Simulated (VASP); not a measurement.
# GeRh (Pnma) in VASP: a series of runs

The runs below take GeRh through single point, with PBEsol.

Everything below comes from runs of VASP 6.6.1. Logs are shortened: lines on timing, memory, paths and dates and some standing lists are left out, and cuts for length are marked.

**1. The cell of the first run**

Symmetry: Pnma, No. 62, orthorhombic system. The conventional cell has a = 5.662 Å, b = 3.228 Å, c = 6.437 Å, α = 90.00°, β = 90.00°, γ = 90.00°. Ge (site symmetry m) has 6 Rh at 2.48 to 2.55 Å and 4 Ge at 2.82 to 3.23 Å within 3.3 Å. Within 3.3 Å of Rh (site symmetry m) lie 6 Ge at 2.48 to 2.55 Å and 6 Rh at 2.90 to 3.23 Å.

**2. Single point, PBEsol**

INCAR

```
  PREC = Accurate
  ENCUT = 520
  EDIFF = 1E-6
  ISMEAR = 1
  SIGMA = 0.05
  LREAL = F
  LASPH = T
  NELM = 100
  ALGO = Normal
  ISIF = 2
  LWAVE = F
  LCHARG = T
  GGA = PS
  LELF = T
  LVHAR = T
  NBANDS = 68
```

KPOINTS

```
Automatic mesh
0
Gamma
  5 8 4
```

POSCAR

```
GeRh
1.0
    5.6617438138      0.0000000000      0.0000000000
    0.0000000000      3.2281872622      0.0000000000
    0.0000000000      0.0000000000      6.4365087567
Ge Rh
4 4
Direct
    0.8090000000      0.7500000000      0.5640000000
    0.1910000000      0.2500000000      0.4360000000
    0.6910000000      0.2500000000      0.0640000000
    0.3090000000      0.7500000000      0.9360000000
    0.9930000000      0.7500000000      0.2020000000
    0.0070000000      0.2500000000      0.7980000000
    0.5070000000      0.2500000000      0.7020000000
    0.4930000000      0.7500000000      0.2980000000
```

Potentials or basis: VASP PAW PBE potentials, release 64 (Ge_d, Rh_pv).

Run with:

```sh
$ cat potpaw_PBE.64/Ge_d/POTCAR potpaw_PBE.64/Rh_pv/POTCAR > POTCAR
$ mpirun -np 1 vasp_std > vasp.out
```

OUTCAR:

```text
PREC = Accurate
   ENCUT = 520
   EDIFF = 1E-6
   ISMEAR = 1
   LREAL = F
   LASPH = T
   NELM = 100
   ISIF = 2
   GGA = PS

 ion  position               nearest neighbor table
   1  0.809  0.750  0.564-   6 2.48   6 2.48   8 2.48   7 2.51   7 2.51   5 2.55   2 2.82   2 2.82

   2  0.191  0.250  0.436-   5 2.48   5 2.48   7 2.48   8 2.51   8 2.51   6 2.55   1 2.82   1 2.82

   3  0.691  0.250  0.064-   8 2.48   8 2.48   6 2.48   5 2.51   5 2.51   7 2.55   4 2.82   4 2.82

   4  0.309  0.750  0.936-   7 2.48   7 2.48   5 2.48   6 2.51   6 2.51   8 2.55   3 2.82   3 2.82

   5  0.993  0.750  0.202-   2 2.48   2 2.48   4 2.48   3 2.51   3 2.51   1 2.55   8 2.90   8 2.90
                             6 3.06   6 3.06
   6  0.007  0.250  0.798-   1 2.48   1 2.48   3 2.48   4 2.51   4 2.51   2 2.55   7 2.90   7 2.90
                             5 3.06   5 3.06
   7  0.507  0.250  0.702-   4 2.48   4 2.48   2 2.48   1 2.51   1 2.51   3 2.55   6 2.90   6 2.90
                             8 3.06   8 3.06
   8  0.493  0.750  0.298-   3 2.48   3 2.48   1 2.48   2 2.51   2 2.51   4 2.55   5 2.90   5 2.90
                             7 3.06   7 3.06

  LATTYP: Found a simple orthorhombic cell.
 ALAT       =     3.2281872622
 B/A-ratio  =     1.7538461539
 C/A-ratio  =     1.9938461539

  Lattice vectors:

 A1 = (   0.0000000000,  -3.2281872622,   0.0000000000)
 A2 = (   5.6617438138,   0.0000000000,   0.0000000000)
 A3 = (   0.0000000000,   0.0000000000,   6.4365087567)

Analysis of symmetry for initial positions (statically):
=====================================================================
 Subroutine PRICEL returns:
 Original cell was already a primitive cell.

 Routine SETGRP: Setting up the symmetry group for a
 simple orthorhombic supercell.

 Subroutine GETGRP returns: Found  8 space group operations
 (whereof  2 operations were pure point group operations)
 out of a pool of  8 trial point group operations.

The static configuration has the point symmetry S_2 .
 The point group associated with its full space group is D_2h.

Analysis of symmetry for dynamics (positions and initial velocities):
=====================================================================
 Subroutine PRICEL returns:
 Original cell was already a primitive cell.

 Routine SETGRP: Setting up the symmetry group for a
 simple orthorhombic supercell.

 Subroutine GETGRP returns: Found  8 space group operations
 (whereof  2 operations were pure point group operations)
[... 121 lines left out ...]
   ISIF   =      2    stress and relaxation
   ISYM   =      2    0-nonsym 1-usesym 2-fastsym
   POTIM  = 0.5000    time-step for ionic-motion
   TEBEG  =    0.0;   TEEND  =   0.0 temperature during run
   PSTRESS=    0.0 pullay stress
   NELECT =     116.0000    total number of electrons
   NUPDOWN=      -1.0000    fix difference up-down
   EMIN   =  10.00;   EMAX   =-10.00  energy-range for DOS
   EFERMI =   0.00;   METHOD = LEGACY
   ISMEAR =     1;   SIGMA  =   0.05  broadening in eV -4-tet -1-fermi 0-gaus
   EFERMI_NEDOS =   21; number of points for ismear=-14 and -15
   IALGO  =     38    algorithm
   IMIX   =      4    mixing-type and parameters
     AMIX     =   0.40;   BMIX     =  1.00
     AMIX_MAG =   1.60;   BMIX_MAG =  1.00
  volume/ion in A,a.u.               =      14.71        99.24
  Fermi-wavevector in a.u.,A,eV,Ry     =   1.629450  3.079214 36.124932  2.655108
  Thomas-Fermi vector in A             =   2.721914
   LORBIT       =      0    0 simple, 1 ext, 2 COOP (PROOUT), +10 PAW based schemes
   GGA     = PS    functional components
   LHFCALC =     F    Hartree Fock is set to
   AEXX    =    0.0000 exact exchange contribution
   IVDW    =     0    specifies the selected vdW correction
   LEPSILON=     F    determine dielectric tensor
   LRPA    =     F    only Hartree local field effects (RPA)
 non-spin polarized calculation
 Methfessel and Paxton  Order N= 1 SIGMA  =   0.05
  energy-cutoff  :      520.00
  volume of cell :      117.64
 maximum number of plane-waves:      3196
 NGX is ok and might be reduce to    42
   NGX = 21   NGY = 13   NGZ = 23

 number of electron     115.9999872 magnetization

 Free energy of the ion-electron system (eV)
  ---------------------------------------------------
  ext. energy  EPLUGINS =         0.00000000
  ---------------------------------------------------
  free energy    TOTEN  =       -56.93619009 eV

  energy without entropy =      -56.93483479  energy(sigma->0) =      -56.93573832

 E-fermi :   9.6644     XC(G=0): -13.1574

 val. band max:        9.6616276298   @ k =   0.4000   0.3750   0.0000
 cond. band min:       9.6665928465   @ k =   0.0000   0.3750   0.2500
 fundamental gap:      0.0049652168
 Fermi energy:         9.6644348721

 k-point     1 :       0.0000    0.0000    0.0000
  band No.  band energies     occupation
      1     -36.7326      2.00000
      2     -36.7231      2.00000
      3     -36.6007      2.00000
      4     -36.5916      2.00000
      5     -36.5626      2.00000
      6     -36.5173      2.00000
[... 1693 lines left out ...]
     67      14.8839      0.00000
     68      15.9266      0.00000

 [... further k-points ...]

------------------------ aborting loop because EDIFF is reached ----------------------------------------

  FORCE on cell =-STRESS in cart. coord.  units (eV):
  Direction    XX          YY          ZZ          XY          YZ          ZX
  --------------------------------------------------------------------------------------
  -------------------------------------------------------------------------------------
  Total        0.6543773      2.3348230      0.4881170     -0.0000000      0.0000000      0.0000000
  in kB        8.9120893     31.7983982      6.6477584     -0.0000000      0.0000000      0.0000000
  external PRESSURE =      15.7860820 kB  Pullay stress =       0.0000000 kB

 VOLUME and BASIS-vectors are now :
 -----------------------------------------------------------------------------
  energy-cutoff  :      520.00
  volume of cell :      117.64
      direct lattice vectors                 reciprocal lattice vectors
     5.661743814  0.000000000  0.000000000     0.176624028  0.000000000  0.000000000
     0.000000000  3.228187262  0.000000000     0.000000000  0.309771373  0.000000000
     0.000000000  0.000000000  6.436508757     0.000000000  0.000000000  0.155363729

 POSITION                                       TOTAL-FORCE (eV/Angst)
 -----------------------------------------------------------------------------------
      4.58035      2.42114      3.63019        -0.058183      0.000000     -0.100941
      1.08139      0.80705      2.80632         0.058183     -0.000000      0.100941
      3.91226      0.80705      0.41194         0.058183      0.000000     -0.100941
      1.74948      2.42114      6.02457        -0.058183      0.000000      0.100941
      5.62211      2.42114      1.30017         0.086903     -0.000000     -0.079970
      0.03963      0.80705      5.13633        -0.086903     -0.000000      0.079970
      2.87050      0.80705      4.51843        -0.086903     -0.000000     -0.079970
      2.79124      2.42114      1.91808         0.086903     -0.000000      0.079970
 -----------------------------------------------------------------------------------
    total drift:                                0.000000     -0.000000      0.000000

  FREE ENERGIE OF THE ION-ELECTRON SYSTEM (eV)
  ---------------------------------------------------
  free  energy   TOTEN  =       -56.9361900859 eV

  energy  without entropy=      -56.9348347868  energy(sigma->0) =      -56.93573832
```

OSZICAR:

```text
N       E                     dE             d eps       ncg     rms          rms(c)
DAV:   1     0.178633121296E+04    0.17863E+04   -0.56411E+04  8408   0.448E+03
DAV:   2     0.242945833191E+03   -0.15434E+04   -0.15017E+04  6120   0.117E+03
DAV:   3    -0.363829348633E+02   -0.27933E+03   -0.26843E+03  6296   0.290E+02
DAV:   4    -0.582772836437E+02   -0.21894E+02   -0.21239E+02  7156   0.854E+01
DAV:   5    -0.589570363009E+02   -0.67975E+00   -0.67602E+00  6860   0.166E+01    0.220E+01
DAV:   6    -0.574818781831E+02    0.14752E+01   -0.11052E+01  6800   0.174E+01    0.672E+00
DAV:   7    -0.570472972659E+02    0.43458E+00   -0.22795E+00  6692   0.109E+01    0.575E+00
DAV:   8    -0.569398297319E+02    0.10747E+00   -0.38593E-01  6624   0.333E+00    0.755E-01
DAV:   9    -0.569368134047E+02    0.30163E-02   -0.30907E-02  7960   0.147E+00    0.376E-01
DAV:  10    -0.569362633057E+02    0.55010E-03   -0.42326E-03  7776   0.556E-01    0.113E-01
DAV:  11    -0.569361864563E+02    0.76849E-04   -0.57358E-04  7492   0.153E-01    0.311E-02
DAV:  12    -0.569361921090E+02   -0.56527E-05   -0.53682E-05  7548   0.551E-02    0.797E-03
DAV:  13    -0.569361906555E+02    0.14535E-05   -0.39139E-06  5068   0.124E-02    0.446E-03
DAV:  14    -0.569361900859E+02    0.56955E-06   -0.58552E-07  3340   0.565E-03
   1 F= -.56936190E+02 E0= -.56935738E+02  d E =-.135530E-02
```

It took 7.8 min on 1 thread of Oxide Virtual Turin-like, shared host; peak memory 0.35 GiB.

What came out:

| Item | Value |
| --- | --- |
| Free energy | -56.9362 eV |
| Pressure | 1.6 GPa |
| Largest force | 0.118 eV/Å |
| Band gap on the k mesh | zero (bands 58 and 59 overlap by 0.24 eV) |

Forces in eV/Å, atoms in the order of the input:
```
Ge  -0.058  0.000 -0.101
Ge   0.058  0.000  0.101
Ge   0.058  0.000 -0.101
Ge  -0.058  0.000  0.101
Rh   0.087  0.000 -0.080
Rh  -0.087  0.000  0.080
Rh  -0.087  0.000 -0.080
Rh   0.087  0.000  0.080
```

Caveat: the PAW data sets were made with another functional, which shifts forces and pressure a little.

**3. Single point, PBEsol**

This run uses another cell than the first one, of 15.01 Å³/atom.

INCAR

```
SYSTEM = GeRh
  PREC = Accurate
  ENCUT = 520
  EDIFF = 1E-6
  ISMEAR = 1
  SIGMA = 0.05
  LREAL = .FALSE.
  LASPH = .TRUE.
  NELM = 80
  ALGO = Normal
  ISIF = 2
  LWAVE = .FALSE.
  LCHARG = .TRUE.
  GGA = PS
  LELF = .TRUE.
  LVHAR = .TRUE.
  NBANDS = 68
```

KPOINTS

```
regular mesh
0
G
  5 8 4
  0 0 0
```

Edit POSCAR of step 2 so:

```diff
@@ -2,5 +2,5 @@
 1.0
-    5.6617438138      0.0000000000      0.0000000000
-    0.0000000000      3.2281872622      0.0000000000
-    0.0000000000      0.0000000000      6.4365087567
+    5.7000000000      0.0000000000      0.0000000000
+    0.0000000000      3.2500000000      0.0000000000
+    0.0000000000      0.0000000000      6.4800000000
 Ge Rh
```

Potentials or basis: VASP PAW PBE potentials, release 64 (Ge_d, Rh_pv).

Run with:

```sh
$ cat potpaw_PBE.64/Ge_d/POTCAR potpaw_PBE.64/Rh_pv/POTCAR > POTCAR
$ mpirun -np 1 vasp_std > vasp.out
```

Wall time 8.6 min (1 thread of Oxide Virtual Turin-like, shared host); peak memory 0.35 GiB.

The run converged. Its results:

```yaml
Free_energy: -56.9318 eV
Pressure: -2.4 GPa
Largest_force: 0.122 eV/Å
Band_gap_on_the_k_mesh: zero (bands 58 and 59 overlap by 0.25 eV)
```

Forces in eV/Å, atoms in the order of the input:
```
Ge  -0.102  0.000 -0.066
Ge   0.102  0.000  0.066
Ge   0.102  0.000 -0.066
Ge  -0.102  0.000  0.066
Rh   0.096  0.000 -0.029
Rh  -0.096  0.000  0.029
Rh  -0.096  0.000 -0.029
Rh   0.096  0.000  0.029
```

Stress tensor (GPa, compression positive):
```
-3.34  0.00  0.00
 0.00 -0.37  0.00
 0.00  0.00 -3.44
```

Levels at points of the mesh, in eV from the Fermi level:
| k point | band 55 | band 56 | band 57 | band 58 | band 59 | band 60 | band 61 | band 62 |
| --- | --- | --- | --- | --- | --- | --- | --- | --- |
| (0.00, 0.00, 0.00) | -1.20 | -1.01 | -0.96 | -0.39 | 0.36 | 1.65 | 2.15 | 2.39 |
| (0.00, 0.50, 0.00) | -0.69 | -0.69 | -0.17 | -0.17 | 0.11 | 0.11 | 0.95 | 0.95 |
| (0.00, 0.00, 0.50) | -1.11 | -1.11 | -1.05 | -1.05 | 1.08 | 1.08 | 3.53 | 3.53 |
| (0.00, 0.50, 0.50) | -1.09 | -1.09 | -0.41 | -0.41 | 0.01 | 0.01 | 1.53 | 1.53 |

Caveat: the PAW data sets were made with another functional, which shifts forces and pressure a little.

The gap in the log of VASP goes by the Fermi energy; the results here count the filled bands.